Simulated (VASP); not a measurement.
# TbSe (Fm-3m) in VASP: notebook, part 7 of 8

VASP 6.6.1. The steps go on from the part before.

## 74. Equation of state, LDA, collinear spin, ferromagnetic start, 22.94 Å³/atom

File INCAR:

```
SYSTEM = TbSe
ADDGRID = .False.
ALGO = Normal
EDIFF = 1E-6
ENCUT = 400
GGA = CA
ISIF = 2
ISMEAR = 0
ISPIN = 2
LASPH = .True.
LCHARG = .False.
LMAXMIX = 6
LORBIT = 11
LREAL = .False.
LWAVE = .False.
MAGMOM = 6 0
NELM = 100
PREC = Accurate
SIGMA = 0.05
```

File KPOINTS:

```
k-points
0
Gamma
  7 7 7
  0 0 0
```

File POSCAR:

```
TbSe
1.0
    0.0000000000      2.8415030680      2.8415030680
    2.8415030680      0.0000000000      2.8415030680
    2.8415030680      2.8415030680      0.0000000000
Tb Se
1 1
Direct
    0.0000000000      0.0000000000      0.0000000000
    0.5000000000      0.5000000000      0.5000000000
```

The run is started by

```console
$ cat potpaw_PBE.64/Tb/POTCAR potpaw_PBE.64/Se/POTCAR > POTCAR
$ mpirun -np 1 vasp_std > vasp.out
```

Run time: 58 s. Hardware: 1 thread of Intel Xeon 6975P-C (Granite Rapids), shared host; peak memory 0.17 GiB.

The run converged, but some of its settings lie outside the range that counts as converged, so its numbers aren't taken as properties of the crystal.

Results:

* Free energy: -17.8405 eV
* Pressure: -1.2 GPa
* Band gap on the k mesh: none (metal or under the smearing width)
* Net moment: 5.59 μB per cell
* Site moments: Tb +5.55; Se -0.01 μB
* Valence electrons inside the program's atomic spheres: Tb 16.37; Se 3.97

Caveat: the cutoff is under 1.25 times the usual one of these potentials, so pressure, stress and relaxed cells hold a basis-set (Pulay) error; the magnetic or orbital state may not be the lowest; the PAW data sets were made with another functional, which shifts forces and pressure a little; spin-orbit coupling is left out, which moves the levels of the heavy elements; without U or exact exchange the f levels are misplaced, which can shift volumes.

## 75. Equation of state, LDA, collinear spin, ferromagnetic start, 24.36 Å³/atom

INCAR is that of step 74.

KPOINTS is that of step 74.

File POSCAR:

```
TbSe
1.0
    0.0000000000      2.8989226405      2.8989226405
    2.8989226405      0.0000000000      2.8989226405
    2.8989226405      2.8989226405      0.0000000000
Tb Se
1 1
Direct
    0.0000000000      0.0000000000      0.0000000000
    0.5000000000      0.5000000000      0.5000000000
```

Potentials or basis: VASP PAW PBE potentials, release 64 (Tb, Se).

The run is started by

```console
$ cat potpaw_PBE.64/Tb/POTCAR potpaw_PBE.64/Se/POTCAR > POTCAR
$ mpirun -np 1 vasp_std > vasp.out
```

It took 32 s on 1 thread of Intel Xeon 6975P-C (Granite Rapids), shared host; peak memory 0.17 GiB.

These settings aren't checked as converged: the numbers below hold their error.

What came out:

- Free energy: -17.7911 eV
- Pressure: -5.3 GPa
- Band gap on the k mesh: none (metal or under the smearing width)
- Net moment: 5.57 μB per cell
- Site moments: Tb +5.52; Se -0.01 μB
- Valence electrons inside the program's atomic spheres: Tb 16.34; Se 3.93

Caveat: the cutoff is under 1.25 times the usual one of these potentials, so pressure, stress and relaxed cells hold a basis-set (Pulay) error; the magnetic or orbital state may not be the lowest; the PAW data sets were made with another functional, which shifts forces and pressure a little; spin-orbit coupling is left out, which moves the levels of the heavy elements; without U or exact exchange the f levels are misplaced, which can shift volumes.

## 76. Equation of state, LDA, collinear spin, ferromagnetic start, 22.94 Å³/atom

Changes to INCAR since step 75:

```diff
@@ -4,3 +4,3 @@
 EDIFF = 1E-6
-ENCUT = 400
+ENCUT = 900
 GGA = CA
```

File KPOINTS:

```
k-points
0
Gamma
  5 5 5
  0 0 0
```

File POSCAR:

```
TbSe
1.0
    0.0000000000      2.8415030680      2.8415030680
    2.8415030680      0.0000000000      2.8415030680
    2.8415030680      2.8415030680      0.0000000000
Tb Se
1 1
Direct
    0.0000000000      0.0000000000      0.0000000000
    0.5000000000      0.5000000000      0.5000000000
```

The run is started by

```console
$ cat potpaw_PBE.64/Tb/POTCAR potpaw_PBE.64/Se/POTCAR > POTCAR
$ mpirun -np 1 vasp_std > vasp.out
```

Wall time 62 s (1 thread of Intel Xeon 6975P-C (Granite Rapids), shared host); peak memory 0.26 GiB.

The run converged, but some of its settings lie outside the range that counts as converged, so its numbers aren't taken as properties of the crystal.

Results:

| Quantity | Value |
| --- | --- |
| Free energy | -17.8511 eV |
| Pressure | -0.4 GPa |
| Band gap on the k mesh | none (metal or under the smearing width) |
| Net moment | 5.63 μB per cell |
| Site moments | Tb +5.56; Se -0.01 μB |
| Valence electrons inside the program's atomic spheres | Tb 16.38; Se 3.97 |

Caveat: the k mesh is coarse (spacing up to 0.38 Å⁻¹), so the values aren't converged; the magnetic or orbital state may not be the lowest; the PAW data sets were made with another functional, which shifts forces and pressure a little; spin-orbit coupling is left out, which moves the levels of the heavy elements; without U or exact exchange the f levels are misplaced, which can shift volumes.

## 77. Equation of state, LDA, collinear spin, ferromagnetic start, 24.36 Å³/atom

INCAR is that of step 76.

KPOINTS is that of step 76.

File POSCAR:

```
TbSe
1.0
    0.0000000000      2.8989226405      2.8989226405
    2.8989226405      0.0000000000      2.8989226405
    2.8989226405      2.8989226405      0.0000000000
Tb Se
1 1
Direct
    0.0000000000      0.0000000000      0.0000000000
    0.5000000000      0.5000000000      0.5000000000
```

The run is started by

```console
$ cat potpaw_PBE.64/Tb/POTCAR potpaw_PBE.64/Se/POTCAR > POTCAR
$ mpirun -np 1 vasp_std > vasp.out
```

Wall time 45 s (1 thread of Intel Xeon 6975P-C (Granite Rapids), shared host); peak memory 0.26 GiB.

The run converged, but some of its settings lie outside the range that counts as converged, so its numbers aren't taken as properties of the crystal.

Results:

- Free energy: -17.8004 eV
- Pressure: -4.5 GPa
- Band gap on the k mesh: none (metal or under the smearing width)
- Net moment: 5.66 μB per cell
- Site moments: Tb +5.55; Se -0.01 μB
- Valence electrons inside the program's atomic spheres: Tb 16.35; Se 3.93

Caveat: the k mesh is coarse (spacing up to 0.38 Å⁻¹), so the values aren't converged; the magnetic or orbital state may not be the lowest; the PAW data sets were made with another functional, which shifts forces and pressure a little; spin-orbit coupling is left out, which moves the levels of the heavy elements; without U or exact exchange the f levels are misplaced, which can shift volumes.

## 78. Equation of state, LDA, collinear spin, ferromagnetic start, 22.94 Å³/atom

Changes to INCAR since step 77:

```diff
@@ -4,3 +4,3 @@
 EDIFF = 1E-6
-ENCUT = 900
+ENCUT = 460
 GGA = CA
```

File KPOINTS:

```
k-points
0
Gamma
  7 7 7
  0 0 0
```

File POSCAR:

```
TbSe
1.0
    0.0000000000      2.8415030680      2.8415030680
    2.8415030680      0.0000000000      2.8415030680
    2.8415030680      2.8415030680      0.0000000000
Tb Se
1 1
Direct
    0.0000000000      0.0000000000      0.0000000000
    0.5000000000      0.5000000000      0.5000000000
```

Potentials or basis: VASP PAW PBE potentials, release 64 (Tb, Se).

The run is started by

```console
$ cat potpaw_PBE.64/Tb/POTCAR potpaw_PBE.64/Se/POTCAR > POTCAR
$ mpirun -np 1 vasp_std > vasp.out
```

It took 36 s on 1 thread of Intel Xeon 6975P-C (Granite Rapids), shared host; peak memory 0.17 GiB.

The run converged, but some of its settings lie outside the range that counts as converged, so its numbers aren't taken as properties of the crystal.

What came out:

- Free energy: -17.8520 eV
- Pressure: -0.8 GPa
- Band gap on the k mesh: none (metal or under the smearing width)
- Net moment: 5.59 μB per cell
- Site moments: Tb +5.55; Se -0.01 μB
- Valence electrons inside the program's atomic spheres: Tb 16.38; Se 3.97

Caveat: the magnetic or orbital state may not be the lowest; the PAW data sets were made with another functional, which shifts forces and pressure a little; spin-orbit coupling is left out, which moves the levels of the heavy elements; without U or exact exchange the f levels are misplaced, which can shift volumes.

## 79. Equation of state, LDA, collinear spin, ferromagnetic start, 24.36 Å³/atom

INCAR is that of step 78.

KPOINTS is that of step 78.

File POSCAR:

```
TbSe
1.0
    0.0000000000      2.8989226405      2.8989226405
    2.8989226405      0.0000000000      2.8989226405
    2.8989226405      2.8989226405      0.0000000000
Tb Se
1 1
Direct
    0.0000000000      0.0000000000      0.0000000000
    0.5000000000      0.5000000000      0.5000000000
```

The run is started by

```console
$ cat potpaw_PBE.64/Tb/POTCAR potpaw_PBE.64/Se/POTCAR > POTCAR
$ mpirun -np 1 vasp_std > vasp.out
```

Wall time 57 s (1 thread of Intel Xeon 6975P-C (Granite Rapids), shared host); peak memory 0.19 GiB.

These settings aren't checked as converged: the numbers below hold their error.

What came out:

- Free energy: -17.8004 eV
- Pressure: -4.7 GPa
- Band gap on the k mesh: none (metal or under the smearing width)
- Net moment: 5.59 μB per cell
- Site moments: Tb +5.53; Se -0.02 μB
- Valence electrons inside the program's atomic spheres: Tb 16.35; Se 3.93

Caveat: the magnetic or orbital state may not be the lowest; the PAW data sets were made with another functional, which shifts forces and pressure a little; spin-orbit coupling is left out, which moves the levels of the heavy elements; without U or exact exchange the f levels are misplaced, which can shift volumes.

## 80. Equation of state, LDA, collinear spin, ferromagnetic start, 24.36 Å³/atom

Changes to INCAR since step 79:

```diff
@@ -7,3 +7,3 @@
 ISIF = 2
-ISMEAR = 0
+ISMEAR = -5
 ISPIN = 2
```

KPOINTS is that of step 79.

POSCAR is that of step 79.

The run is started by

```console
$ cat potpaw_PBE.64/Tb/POTCAR potpaw_PBE.64/Se/POTCAR > POTCAR
$ mpirun -np 1 vasp_std > vasp.out
```

Run time: 41 s. Hardware: 1 thread of Intel Xeon 6975P-C (Granite Rapids), shared host; peak memory 0.19 GiB.

The run converged, but some of its settings lie outside the range that counts as converged, so its numbers aren't taken as properties of the crystal.

Results:

```
Free energy                                           : -17.7908 eV
Pressure                                              : -4.8 GPa
Band gap on the k mesh                                : none (metal or under the smearing width)
Net moment                                            : 5.46 μB per cell
Site moments                                          : Tb +5.47; Se -0.02 μB
Valence electrons inside the program's atomic spheres : Tb 16.36; Se 3.93
```

Caveat: the magnetic or orbital state may not be the lowest; the PAW data sets were made with another functional, which shifts forces and pressure a little; spin-orbit coupling is left out, which moves the levels of the heavy elements; without U or exact exchange the f levels are misplaced, which can shift volumes; tetrahedron occupations give inexact forces and stress in metals.

## 81. Equation of state, LDA, collinear spin, ferromagnetic start, 22.94 Å³/atom

Changes to INCAR since step 80:

```diff
@@ -4,6 +4,6 @@
 EDIFF = 1E-6
-ENCUT = 460
+ENCUT = 520
 GGA = CA
 ISIF = 2
-ISMEAR = -5
+ISMEAR = 0
 ISPIN = 2
```

KPOINTS is that of step 80.

File POSCAR:

```
TbSe
1.0
    0.0000000000      2.8415030680      2.8415030680
    2.8415030680      0.0000000000      2.8415030680
    2.8415030680      2.8415030680      0.0000000000
Tb Se
1 1
Direct
    0.0000000000      0.0000000000      0.0000000000
    0.5000000000      0.5000000000      0.5000000000
```

Potentials or basis: VASP PAW PBE potentials, release 64 (Tb, Se).

The run is started by

```console
$ cat potpaw_PBE.64/Tb/POTCAR potpaw_PBE.64/Se/POTCAR > POTCAR
$ mpirun -np 1 vasp_std > vasp.out
```

It took 48 s on 1 thread of Intel Xeon 6975P-C (Granite Rapids), shared host; peak memory 0.19 GiB.

The run converged, but some of its settings lie outside the range that counts as converged, so its numbers aren't taken as properties of the crystal.

Results:

| Quantity | Value |
| --- | --- |
| Free energy | -17.8537 eV |
| Pressure | -0.6 GPa |
| Band gap on the k mesh | none (metal or under the smearing width) |
| Net moment | 5.59 μB per cell |
| Site moments | Tb +5.54; Se -0.01 μB |
| Valence electrons inside the program's atomic spheres | Tb 16.38; Se 3.97 |

Caveat: the magnetic or orbital state may not be the lowest; the PAW data sets were made with another functional, which shifts forces and pressure a little; spin-orbit coupling is left out, which moves the levels of the heavy elements; without U or exact exchange the f levels are misplaced, which can shift volumes.

## 82. Equation of state, LDA, collinear spin, ferromagnetic start, 24.36 Å³/atom

INCAR is that of step 81.

KPOINTS is that of step 81.

File POSCAR:

```
TbSe
1.0
    0.0000000000      2.8989226405      2.8989226405
    2.8989226405      0.0000000000      2.8989226405
    2.8989226405      2.8989226405      0.0000000000
Tb Se
1 1
Direct
    0.0000000000      0.0000000000      0.0000000000
    0.5000000000      0.5000000000      0.5000000000
```

The run is started by

```console
$ cat potpaw_PBE.64/Tb/POTCAR potpaw_PBE.64/Se/POTCAR > POTCAR
$ mpirun -np 1 vasp_std > vasp.out
```

It took 89 s on 1 thread of Intel Xeon 6975P-C (Granite Rapids), shared host; peak memory 0.2 GiB.

The run converged, but some of its settings lie outside the range that counts as converged, so its numbers aren't taken as properties of the crystal.

Results:

```yaml
Free_energy: -17.8024 eV
Pressure: -4.5 GPa
Band_gap_on_the_k_mesh: none (metal or under the smearing width)
Net_moment: 5.59 μB per cell
Site_moments: Tb +5.52; Se -0.02 μB
Valence_electrons_inside_the_program's_atomic_spheres: Tb 16.35; Se 3.93
```

Caveat: the magnetic or orbital state may not be the lowest; the PAW data sets were made with another functional, which shifts forces and pressure a little; spin-orbit coupling is left out, which moves the levels of the heavy elements; without U or exact exchange the f levels are misplaced, which can shift volumes.

## 83. Equation of state, LDA, collinear spin, ferromagnetic start, 22.94 Å³/atom

Changes to INCAR since step 82:

```diff
@@ -17,3 +17,3 @@
 NELM = 100
-PREC = Accurate
+PREC = Low
 SIGMA = 0.05
```

KPOINTS is that of step 82.

File POSCAR:

```
TbSe
1.0
    0.0000000000      2.8415030680      2.8415030680
    2.8415030680      0.0000000000      2.8415030680
    2.8415030680      2.8415030680      0.0000000000
Tb Se
1 1
Direct
    0.0000000000      0.0000000000      0.0000000000
    0.5000000000      0.5000000000      0.5000000000
```

The run is started by

```console
$ cat potpaw_PBE.64/Tb/POTCAR potpaw_PBE.64/Se/POTCAR > POTCAR
$ mpirun -np 1 vasp_std > vasp.out
```

It took 22 s on 1 thread of Intel Xeon 6975P-C (Granite Rapids), shared host; peak memory 0.15 GiB.

The run converged, but some of its settings lie outside the range that counts as converged, so its numbers aren't taken as properties of the crystal.

Results:

```yaml
Free_energy: -17.8539 eV
Pressure: -0.6 GPa
Band_gap_on_the_k_mesh: none (metal or under the smearing width)
Net_moment: 5.59 μB per cell
Site_moments: Tb +5.54; Se -0.01 μB
Valence_electrons_inside_the_program's_atomic_spheres: Tb 16.38; Se 3.97
```

Caveat: the magnetic or orbital state may not be the lowest; the PAW data sets were made with another functional, which shifts forces and pressure a little; spin-orbit coupling is left out, which moves the levels of the heavy elements; without U or exact exchange the f levels are misplaced, which can shift volumes.

## 84. Equation of state, LDA, collinear spin, ferromagnetic start, 24.36 Å³/atom

INCAR is that of step 83.

KPOINTS is that of step 83.

File POSCAR:

```
TbSe
1.0
    0.0000000000      2.8989226405      2.8989226405
    2.8989226405      0.0000000000      2.8989226405
    2.8989226405      2.8989226405      0.0000000000
Tb Se
1 1
Direct
    0.0000000000      0.0000000000      0.0000000000
    0.5000000000      0.5000000000      0.5000000000
```

Potentials or basis: VASP PAW PBE potentials, release 64 (Tb, Se).

The run is started by

```console
$ cat potpaw_PBE.64/Tb/POTCAR potpaw_PBE.64/Se/POTCAR > POTCAR
$ mpirun -np 1 vasp_std > vasp.out
```

Run time: 22 s. Hardware: 1 thread of Intel Xeon 6975P-C (Granite Rapids), shared host; peak memory 0.15 GiB.

These settings aren't checked as converged: the numbers below hold their error.

Results:

```
Free energy                                           : -17.8036 eV
Pressure                                              : -4.5 GPa
Band gap on the k mesh                                : none (metal or under the smearing width)
Net moment                                            : 5.59 μB per cell
Site moments                                          : Tb +5.53; Se -0.02 μB
Valence electrons inside the program's atomic spheres : Tb 16.35; Se 3.93
```

Caveat: the magnetic or orbital state may not be the lowest; the PAW data sets were made with another functional, which shifts forces and pressure a little; spin-orbit coupling is left out, which moves the levels of the heavy elements; without U or exact exchange the f levels are misplaced, which can shift volumes.

## 85. Equation of state, LDA, collinear spin, ferromagnetic start, 22.94 Å³/atom

Changes to INCAR since step 84:

```diff
@@ -17,3 +17,3 @@
 NELM = 100
-PREC = Low
+PREC = Normal
 SIGMA = 0.05
```

KPOINTS is that of step 84.

File POSCAR:

```
TbSe
1.0
    0.0000000000      2.8415030680      2.8415030680
    2.8415030680      0.0000000000      2.8415030680
    2.8415030680      2.8415030680      0.0000000000
Tb Se
1 1
Direct
    0.0000000000      0.0000000000      0.0000000000
    0.5000000000      0.5000000000      0.5000000000
```

The run is started by

```console
$ cat potpaw_PBE.64/Tb/POTCAR potpaw_PBE.64/Se/POTCAR > POTCAR
$ mpirun -np 1 vasp_std > vasp.out
```

Run time: 25 s. Hardware: 1 thread of Intel Xeon 6975P-C (Granite Rapids), shared host; peak memory 0.17 GiB.

These settings aren't checked as converged: the numbers below hold their error.

What came out:

- Free energy: -17.8536 eV
- Pressure: -0.6 GPa
- Band gap on the k mesh: none (metal or under the smearing width)
- Net moment: 5.59 μB per cell
- Site moments: Tb +5.54; Se -0.01 μB
- Valence electrons inside the program's atomic spheres: Tb 16.38; Se 3.97

Caveat: the magnetic or orbital state may not be the lowest; the PAW data sets were made with another functional, which shifts forces and pressure a little; spin-orbit coupling is left out, which moves the levels of the heavy elements; without U or exact exchange the f levels are misplaced, which can shift volumes.

## 86. Equation of state, LDA, collinear spin, ferromagnetic start, 24.36 Å³/atom

INCAR is that of step 85.

KPOINTS is that of step 85.

File POSCAR:

```
TbSe
1.0
    0.0000000000      2.8989226405      2.8989226405
    2.8989226405      0.0000000000      2.8989226405
    2.8989226405      2.8989226405      0.0000000000
Tb Se
1 1
Direct
    0.0000000000      0.0000000000      0.0000000000
    0.5000000000      0.5000000000      0.5000000000
```

The run is started by

```console
$ cat potpaw_PBE.64/Tb/POTCAR potpaw_PBE.64/Se/POTCAR > POTCAR
$ mpirun -np 1 vasp_std > vasp.out
```

It took 27 s on 1 thread of Intel Xeon 6975P-C (Granite Rapids), shared host; peak memory 0.17 GiB.

The run converged, but some of its settings lie outside the range that counts as converged, so its numbers aren't taken as properties of the crystal.

Results:

* Free energy: -17.8025 eV
* Pressure: -4.5 GPa
* Band gap on the k mesh: none (metal or under the smearing width)
* Net moment: 5.59 μB per cell
* Site moments: Tb +5.53; Se -0.02 μB
* Valence electrons inside the program's atomic spheres: Tb 16.35; Se 3.93

Caveat: the magnetic or orbital state may not be the lowest; the PAW data sets were made with another functional, which shifts forces and pressure a little; spin-orbit coupling is left out, which moves the levels of the heavy elements; without U or exact exchange the f levels are misplaced, which can shift volumes.

## 87. Equation of state, LDA, collinear spin, ferromagnetic start, 22.94 Å³/atom

Changes to INCAR since step 86:

```diff
@@ -13,3 +13,3 @@
 LORBIT = 11
-LREAL = .False.
+LREAL = Auto
 LWAVE = .False.
@@ -17,3 +17,3 @@
 NELM = 100
-PREC = Normal
+PREC = Accurate
 SIGMA = 0.05
```

KPOINTS is that of step 86.

File POSCAR:

```
TbSe
1.0
    0.0000000000      2.8415030680      2.8415030680
    2.8415030680      0.0000000000      2.8415030680
    2.8415030680      2.8415030680      0.0000000000
Tb Se
1 1
Direct
    0.0000000000      0.0000000000      0.0000000000
    0.5000000000      0.5000000000      0.5000000000
```

Potentials or basis: VASP PAW PBE potentials, release 64 (Tb, Se).

The run is started by

```console
$ cat potpaw_PBE.64/Tb/POTCAR potpaw_PBE.64/Se/POTCAR > POTCAR
$ mpirun -np 1 vasp_std > vasp.out
```

Wall time 1.8 min (1 thread of Intel Xeon 6975P-C (Granite Rapids), shared host); peak memory 0.18 GiB.

The run converged, but some of its settings lie outside the range that counts as converged, so its numbers aren't taken as properties of the crystal.

Results:

| Item | Value |
| --- | --- |
| Free energy | -17.8537 eV |
| Pressure | -0.6 GPa |
| Band gap on the k mesh | none (metal or under the smearing width) |
| Net moment | 5.59 μB per cell |
| Site moments | Tb +5.54; Se -0.01 μB |
| Valence electrons inside the program's atomic spheres | Tb 16.38; Se 3.97 |

Caveat: the magnetic or orbital state may not be the lowest; the PAW data sets were made with another functional, which shifts forces and pressure a little; spin-orbit coupling is left out, which moves the levels of the heavy elements; without U or exact exchange the f levels are misplaced, which can shift volumes.

(Part 7 of 8 ends here.)
